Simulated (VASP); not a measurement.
# Si15C15O (a cell with a defect) in VASP: further runs

Si15C15O (a cell with a defect) is run at these levels: PBE; tasks: single point.

Program: VASP 6.6.1. These are calculated values, not measurements. Logs are shortened: lines on timing, memory, paths and dates and some standing lists are left out, and cuts for length are marked.

**1. The cell of the first run**

The cell holds a defect, 31 atoms: a = 6.188 Å, b = 6.188 Å, c = 10.129 Å, α = 90.00°, β = 90.00°, γ = 120.00°.

**2. Single point, PBE**

INCAR reads:

```
ALGO     = Normal         # electronic algorithm
EDIFF    = 1E-6           # SCF threshold, eV
ENCUT    = 520            # plane-wave cutoff, eV
GGA      = PE             # functional
GGA_COMPAT= False        
ISIF     = 2              # what is computed and relaxed
ISMEAR   = 0              # smearing method
LASPH    = True           # aspherical terms in the spheres
LCHARG   = True           # write CHGCAR
LELF     = True           # ELF
LREAL    = Auto         
LVHAR    = True         
LWAVE    = False          # write WAVECAR
NBANDS   = 84             # bands
NELECT   = 124.0        
NELM     = 120            # most SCF steps
PREC     = Accurate       # precision mode
SIGMA    = 0.01           # smearing width, eV
```

KPOINTS reads:

```
Automatic mesh
0
Gamma
  1 1 1
  0.25 0.25 0.25
```

POSCAR reads:

```
Si15C15O
1.0
    6.1879230300      0.0000000560      0.0000000000
   -3.0939615635      5.3588985120      0.0000000000
    0.0000000000      0.0000000000     10.1287833600
Si C O
15 15 1
Direct
    0.3338374111      0.1640642107      0.9373127056
   -0.0003014081     -0.0041829801      0.6924275887
    0.0011338089      0.0032801045      0.1857794688
    0.3332126153      0.6656048352      0.9360399062
    0.1648723566      0.8359381459      0.4375190027
   -0.0042872623      0.4952380788      0.6898526234
   -0.0023335754      0.5125008713      0.1893939256
    0.8328722104      0.1639591621      0.9368888170
    0.6538794383      0.3142663080      0.4298203250
    0.4980530723     -0.0060753104      0.6886849507
    0.5012785002      0.0035325559      0.1845513057
    0.8350838199      0.6677094803      0.9402563361
    0.6704424438      0.8358562341      0.4379076814
    0.5017778663      0.4960195378      0.6895410400
    0.5142616819      0.5133758849      0.1906919139
    0.3335320094      0.1616114472      0.7480738404
    0.1735348377      0.3484447158      0.2236334428
    0.0013837472      0.0020730568      0.0003341153
    0.3316959122      0.6596224309      0.7475634418
    0.1684168873      0.8456380924      0.2527207896
   -0.0401141768      0.5191509241      0.5075355103
    0.0010965404      0.4987358147      0.0006834770
    0.8331775500      0.1601863916      0.7471641107
    0.6653266370      0.3341353359      0.2468426185
    0.4960241564     -0.0065993063      0.5021826690
    0.4990989029     -0.0022019354     -0.0007741614
    0.8328895961      0.6631336226      0.7547299783
    0.6749169199      0.8463708149      0.2525393376
    0.5573740049      0.5209795949      0.5065597532
    0.4972922452      0.4993346231      0.0001769688
   -0.0065857268     -0.0154130637      0.5067496342
```

Potentials or basis: VASP PAW PBE potentials, release 64 (Si, C, O).

The run is started by

```
cat potpaw_PBE.64/Si/POTCAR potpaw_PBE.64/C/POTCAR potpaw_PBE.64/O/POTCAR > POTCAR
mpirun -np 1 vasp_std > vasp.out
```

OUTCAR:

```text
EDIFF = 1E-6
   ENCUT = 520
   GGA = PE
   ISIF = 2
   ISMEAR = 0
   LASPH = True
   LREAL = Auto
   NELECT = 124.0
   NELM = 120
   PREC = Accurate

 ion  position               nearest neighbor table
   1  0.334  0.164  0.937-  26 1.88  18 1.89  30 1.91  16 1.92   2 3.06  11 3.06  14 3.08  12 3.08
                             4 3.08   3 3.08   8 3.09  10 3.09   8 3.10   4 3.11  12 3.11
   2  1.000  0.996  0.692-  23 1.86  16 1.88  31 1.88  27 1.89   8 3.06   1 3.06  12 3.06   6 3.09
                            14 3.09  10 3.09  10 3.10  14 3.10   6 3.10   5 3.11  13 3.12
   3  0.001  0.003  0.186-  20 1.87  28 1.87  18 1.88  17 1.89  15 3.02   7 3.03  12 3.07   8 3.08
                             1 3.08  11 3.09  11 3.09   5 3.11  13 3.11
   4  0.333  0.666  0.936-  30 1.89  26 1.89  22 1.90  19 1.91  10 3.06   6 3.08   1 3.08  14 3.09
                             8 3.09  12 3.09  12 3.10   8 3.10  11 3.10   1 3.11   7 3.13  15 3.14
   5  0.165  0.836  0.438-  31 1.85  21 1.86  20 1.87  25 1.89   9 2.99   7 3.05  13 3.06   3 3.11
                            10 3.11   2 3.11  13 3.13  11 3.13   6 3.14
   6  0.996  0.495  0.690-  21 1.87  23 1.89  27 1.89  19 1.89  14 3.06   8 3.07   4 3.08   2 3.09
                            10 3.09  10 3.10  12 3.10   2 3.10  14 3.13   5 3.14
   7  0.998  0.513  0.189-  17 1.85  24 1.88  20 1.90  22 1.91  15 2.99   3 3.03  12 3.04   5 3.05
                             9 3.06  11 3.08  11 3.11   4 3.13
   8  0.833  0.164  0.937-  18 1.88  26 1.90  22 1.91  23 1.92   2 3.06   6 3.07  11 3.07   3 3.08
                            12 3.08   4 3.09   1 3.09  10 3.09   1 3.10   4 3.10  12 3.11
   9  0.654  0.314  0.430-  29 1.83  21 1.85  24 1.86  25 1.87  11 2.99   5 2.99  13 3.01  15 3.03
                             7 3.06  10 3.13
  10  0.498  0.994  0.689-  16 1.88  19 1.89  25 1.89  23 1.89   4 3.06   8 3.09   2 3.09   1 3.09
                             6 3.09  14 3.09  14 3.10  13 3.10   6 3.10   2 3.10   5 3.11   9 3.13
  11  0.501  0.004  0.185-  26 1.88  24 1.88  28 1.90  20 1.91   9 2.99   1 3.06   8 3.07  15 3.07
                             7 3.08   3 3.09   3 3.09   4 3.10   7 3.11  15 3.12   5 3.13  13 3.14
  12  0.835  0.668  0.940-  27 1.88  18 1.89  22 1.90  30 1.91   7 3.04  15 3.06   2 3.06   3 3.07
                             8 3.08   1 3.08   4 3.09   4 3.10   6 3.10  14 3.10   1 3.11   8 3.11
  13  0.670  0.836  0.438-  29 1.85  31 1.87  28 1.88  25 1.90   9 3.01  15 3.04   5 3.06  10 3.10
                             3 3.11   2 3.12   5 3.13  14 3.13  11 3.14
  14  0.502  0.496  0.690-  29 1.88  19 1.88  16 1.89  27 1.89   6 3.06   1 3.08   4 3.09   2 3.09
                            10 3.09  10 3.10   2 3.10  12 3.10   6 3.13  13 3.13
  15  0.514  0.513  0.191-  17 1.86  24 1.86  28 1.89  30 1.93   7 2.99   3 3.02   9 3.03  13 3.04
                            12 3.06  11 3.07  11 3.12   4 3.14
  16  0.334  0.162  0.748-   2 1.88  10 1.88  14 1.89   1 1.92
  17  0.174  0.348  0.224-   7 1.85  15 1.86   3 1.89
  18  0.001  0.002  0.000-   3 1.88   8 1.88  12 1.89   1 1.89
  19  0.332  0.660  0.748-  14 1.88  10 1.89   6 1.89   4 1.91
  20  0.168  0.846  0.253-   3 1.87   5 1.87   7 1.90  11 1.91
  21  0.960  0.519  0.508-   9 1.85   5 1.86   6 1.87
  22  0.001  0.499  0.001-   4 1.90  12 1.90   8 1.91   7 1.91
  23  0.833  0.160  0.747-   2 1.86   6 1.89  10 1.89   8 1.92
  24  0.665  0.334  0.247-   9 1.86  15 1.86   7 1.88  11 1.88
  25  0.496  0.993  0.502-   9 1.87  10 1.89   5 1.89  13 1.90
  26  0.499  0.998  0.999-  11 1.88   1 1.88   4 1.89   8 1.90
  27  0.833  0.663  0.755-  12 1.88   6 1.89   2 1.89  14 1.89
  28  0.675  0.846  0.253-   3 1.87  13 1.88  15 1.89  11 1.90
  29  0.557  0.521  0.507-   9 1.83  13 1.85  14 1.88
  30  0.497  0.499  0.000-   4 1.89   1 1.91  12 1.91  15 1.93
  31  0.993  0.985  0.507-   5 1.85  13 1.87   2 1.88

  LATTYP: Found a hexagonal cell.
 ALAT       =     6.1879230300
 C/A-ratio  =     1.6368631786

  Lattice vectors:

 A1 = (   6.1879230300,   0.0000000560,   0.0000000000)
 A2 = (  -3.0939615635,   5.3588985120,   0.0000000000)
 A3 = (   0.0000000000,   0.0000000000,  10.1287833600)

Analysis of symmetry for initial positions (statically):
=====================================================================
 Subroutine PRICEL returns:
 Original cell was already a primitive cell.

 Routine SETGRP: Setting up the symmetry group for a
 hexagonal supercell.

 Subroutine GETGRP returns: Found  1 space group operations
 (whereof  1 operations were pure point group operations)
 out of a pool of 24 trial point group operations.

The static configuration has the point symmetry C_1 .

Analysis of symmetry for dynamics (positions and initial velocities):
=====================================================================
 Subroutine PRICEL returns:
 Original cell was already a primitive cell.

 Routine SETGRP: Setting up the symmetry group for a
[... 94 lines left out ...]

 KPOINTS: Automatic mesh

Automatic generation of k-mesh.
 Grid dimensions read from file:
 generate k-points for:    1    1    1

 Generating k-lattice:

  Cartesian coordinates                     Fractional coordinates (reciprocal lattice)
     0.161605112  0.093302757  0.000000000     1.000000000  0.000000000  0.000000000
    -0.000000002  0.186605511  0.000000000     0.000000000  1.000000000  0.000000000
     0.000000000  0.000000000  0.098728541     0.000000000  0.000000000  1.000000000

  Length of vectors
     0.186605511  0.186605511  0.098728541

  Shift w.r.t. Gamma in fractional coordinates (k-lattice)
     0.250000000  0.250000000  0.250000000

 Subroutine IBZKPT returns following result:
 ===========================================

 Found      6 irreducible k-points:

 Following reciprocal coordinates:
            Coordinates               Weight
  0.250000  0.250000  0.250000      2.000000
 -0.250000  0.500000  0.250000      2.000000
  0.500000  0.250000  0.250000      2.000000
 -0.250000 -0.250000  0.250000      2.000000
  0.250000  0.500000  0.250000      2.000000
  0.500000 -0.250000  0.250000      2.000000
   k-points           NKPTS =      6   k-points in BZ     NKDIM =      6   number of bands    NBANDS=     84
   number of dos      NEDOS =    301   number of ions     NIONS =     31
   total plane-waves  NPLWV = 184320
   dimension x,y,z NGX =    48 NGY =   48 NGZ =   80
   dimension x,y,z NGXF=    96 NGYF=   96 NGZF=  160
   ions per type =              15  15   1
   NGX,Y,Z   is equivalent  to a cutoff of  12.90, 12.90, 13.13 a.u.
   NGXF,Y,Z  is equivalent  to a cutoff of  25.79, 25.79, 26.26 a.u.
 SYSTEM =  unknown system
   PREC   = accura    normal or accurate (medium, high low for compatibility)
   ISTART =      0    job   : 0-new  1-cont  2-samecut
   ICHARG =      2    charge: 1-file 2-atom 10-const
   ISPIN  =      1    spin polarized calculation?
   LNONCOLLINEAR =      F non collinear calculations
   LSORBIT =      F    spin-orbit coupling
   LASPH  =      T    aspherical Exc in radial PAW
   ENCUT  =  520.0 eV  38.22 Ry    6.18 a.u.  11.51 11.51 18.83*2*pi/ulx,y,z
   NELM   =    120;   NELMIN=  2; NELMDL= -5     # of ELM steps
   EDIFF  = 0.1E-05   stopping-criterion for ELM
   LREAL  =      T    real-space projection
   EDIFFG = 0.1E-04   stopping-criterion for IOM
   NSW    =      0    number of steps for IOM
[... 5 lines left out ...]
   TEBEG  =    0.0;   TEEND  =   0.0 temperature during run
   PSTRESS=    0.0 pullay stress
   NELECT =     124.0000    total number of electrons
   NUPDOWN=      -1.0000    fix difference up-down
   EMIN   =  10.00;   EMAX   =-10.00  energy-range for DOS
   EFERMI =   0.00;   METHOD = LEGACY
   ISMEAR =     0;   SIGMA  =   0.01  broadening in eV -4-tet -1-fermi 0-gaus
   EFERMI_NEDOS =   21; number of points for ismear=-14 and -15
   IALGO  =     38    algorithm
   IMIX   =      4    mixing-type and parameters
     AMIX     =   0.40;   BMIX     =  1.00
     AMIX_MAG =   1.60;   BMIX_MAG =  1.00
  volume/ion in A,a.u.               =      10.83        73.12
  Fermi-wavevector in a.u.,A,eV,Ry     =   1.174418  2.219329 18.765950  1.379258
  Thomas-Fermi vector in A             =   2.310816
   LORBIT       =      0    0 simple, 1 ext, 2 COOP (PROOUT), +10 PAW based schemes
   GGA     = PE    functional components
   LHFCALC =     F    Hartree Fock is set to
   AEXX    =    0.0000 exact exchange contribution
   IVDW    =     0    specifies the selected vdW correction
   LEPSILON=     F    determine dielectric tensor
   LRPA    =     F    only Hartree local field effects (RPA)
 non-spin polarized calculation
 Gauss-broadening in eV      SIGMA  =   0.01
  energy-cutoff  :      520.00
  volume of cell :      335.88
 maximum number of plane-waves:      9024
 NGX is ok and might be reduce to    48
   NGX = 23   NGY = 23   NGZ = 37

 number of electron     124.0000001 magnetization

 Free energy of the ion-electron system (eV)
  ---------------------------------------------------
  ext. energy  EPLUGINS =         0.00000000
  ---------------------------------------------------
  free energy    TOTEN  =      -249.42223633 eV

  energy without entropy =     -249.42223633  energy(sigma->0) =     -249.42223633

 E-fermi :   7.0929     XC(G=0): -10.9711

 val. band max:        6.9863155033   @ k =   0.5000  -0.2500   0.2500
 cond. band min:       7.2726833169   @ k =   0.5000  -0.2500   0.2500
 fundamental gap:      0.2863678136
 Fermi energy:         7.0928547457

 k-point     1 :       0.2500    0.2500    0.2500
  band No.  band energies     occupation
      1     -12.9870      2.00000
      2      -6.9719      2.00000
      3      -6.4059      2.00000
      4      -6.0512      2.00000
      5      -5.9152      2.00000
      6      -5.5509      2.00000
[... 451 lines left out ...]
     73      12.7518      0.00000
     74      12.8285      0.00000
 [bands above 74 left out]

------------------------ aborting loop because EDIFF is reached ----------------------------------------

  FORCE on cell =-STRESS in cart. coord.  units (eV):
  Direction    XX          YY          ZZ          XY          YZ          ZX
  --------------------------------------------------------------------------------------
  -------------------------------------------------------------------------------------
  Total      -28.4295162    -21.6878666    -19.1664635     -1.0143227     -1.6996553      0.2087896
  in kB     -135.6133149   -103.4545738    -91.4270799     -4.8384805     -8.1076263      0.9959596
  external PRESSURE =    -110.1649895 kB  Pullay stress =       0.0000000 kB

 VOLUME and BASIS-vectors are now :
 -----------------------------------------------------------------------------
  energy-cutoff  :      520.00
  volume of cell :      335.88
      direct lattice vectors                 reciprocal lattice vectors
     6.187923030  0.000000056  0.000000000     0.161605112  0.093302757  0.000000000
    -3.093961564  5.358898512  0.000000000    -0.000000002  0.186605511  0.000000000
     0.000000000  0.000000000 10.128783360     0.000000000  0.000000000  0.098728541

 POSITION                                       TOTAL-FORCE (eV/Angst)
 -----------------------------------------------------------------------------------
      1.55815      0.87920      9.49384        -0.047557      0.171674      0.038144
      3.10504      5.33648      7.01345         0.157769     -0.069776     -0.027383
     -0.00313      0.01758      1.88172        -0.040581      0.214174      0.180425
      0.00254      3.56691      9.48095        -0.047208     -0.028224      0.059560
     -1.56614      4.47971      4.43154        -0.050267     -0.261617      0.007516
      4.62915      2.65393      6.98737         0.102945     -0.084398     -0.019031
[... 23 lines left out ...]
      1.53228      2.67588      0.00179         0.205619     -0.006521      0.085422
      3.10090      5.27630      5.13276        -0.064665      0.107126      0.164556
 -----------------------------------------------------------------------------------
    total drift:                               -0.013510      0.047810      0.008932

  FREE ENERGIE OF THE ION-ELECTRON SYSTEM (eV)
  ---------------------------------------------------
  free  energy   TOTEN  =      -249.4222363294 eV

  energy  without entropy=     -249.4222363294  energy(sigma->0) =     -249.42223633
```

Wall time 6 min (1 thread of Intel Xeon (Emerald Rapids), shared host); peak memory 0.48 GiB.

Results:

| Quantity | Value |
| --- | --- |
| Free energy | -249.4222 eV |
| Largest force | 0.431 eV/Å |

Forces on the atoms (eV/Å):
```
Si  -0.048  0.172  0.038
Si   0.158 -0.070 -0.027
Si  -0.041  0.214  0.180
Si  -0.047 -0.028  0.060
Si  -0.050 -0.262  0.008
Si   0.103 -0.084 -0.019
Si  -0.076 -0.039  0.026
Si  -0.160  0.099  0.031
Si   0.252  0.164  0.037
Si   0.098 -0.048  0.062
Si  -0.091  0.056 -0.002
Si  -0.148 -0.123  0.166
Si  -0.008  0.026 -0.165
Si   0.025 -0.108 -0.021
Si  -0.118 -0.062 -0.302
C   -0.194  0.056 -0.101
C    0.034 -0.287  0.021
C    0.081 -0.059 -0.172
C   -0.152  0.106 -0.043
C    0.110 -0.104 -0.017
C   -0.414  0.087 -0.063
C    0.015  0.021 -0.138
C   -0.224  0.161  0.054
C    0.168 -0.043  0.013
C    0.017 -0.108 -0.016
C    0.104 -0.035 -0.034
C   -0.004  0.324 -0.172
C    0.108 -0.077  0.114
C    0.361 -0.047  0.232
C    0.206 -0.007  0.085
O   -0.065  0.107  0.165
```

Levels at points of the mesh, in eV from the Fermi level:
```
           k point  band 60  band 61  band 62  band 63  band 64  band 65
(0.25, 0.25, 0.25)    -0.92    -0.66    -0.28     0.33     1.41     3.69
```

Caveat: the k points lie up to 0.59 Å⁻¹ apart; the cell carries a net charge on a neutralising background, which shifts energy and pressure; the cell is charged against a uniform background, so pressure and absolute levels hang on convention.

(Part 1 of 2 ends here.)
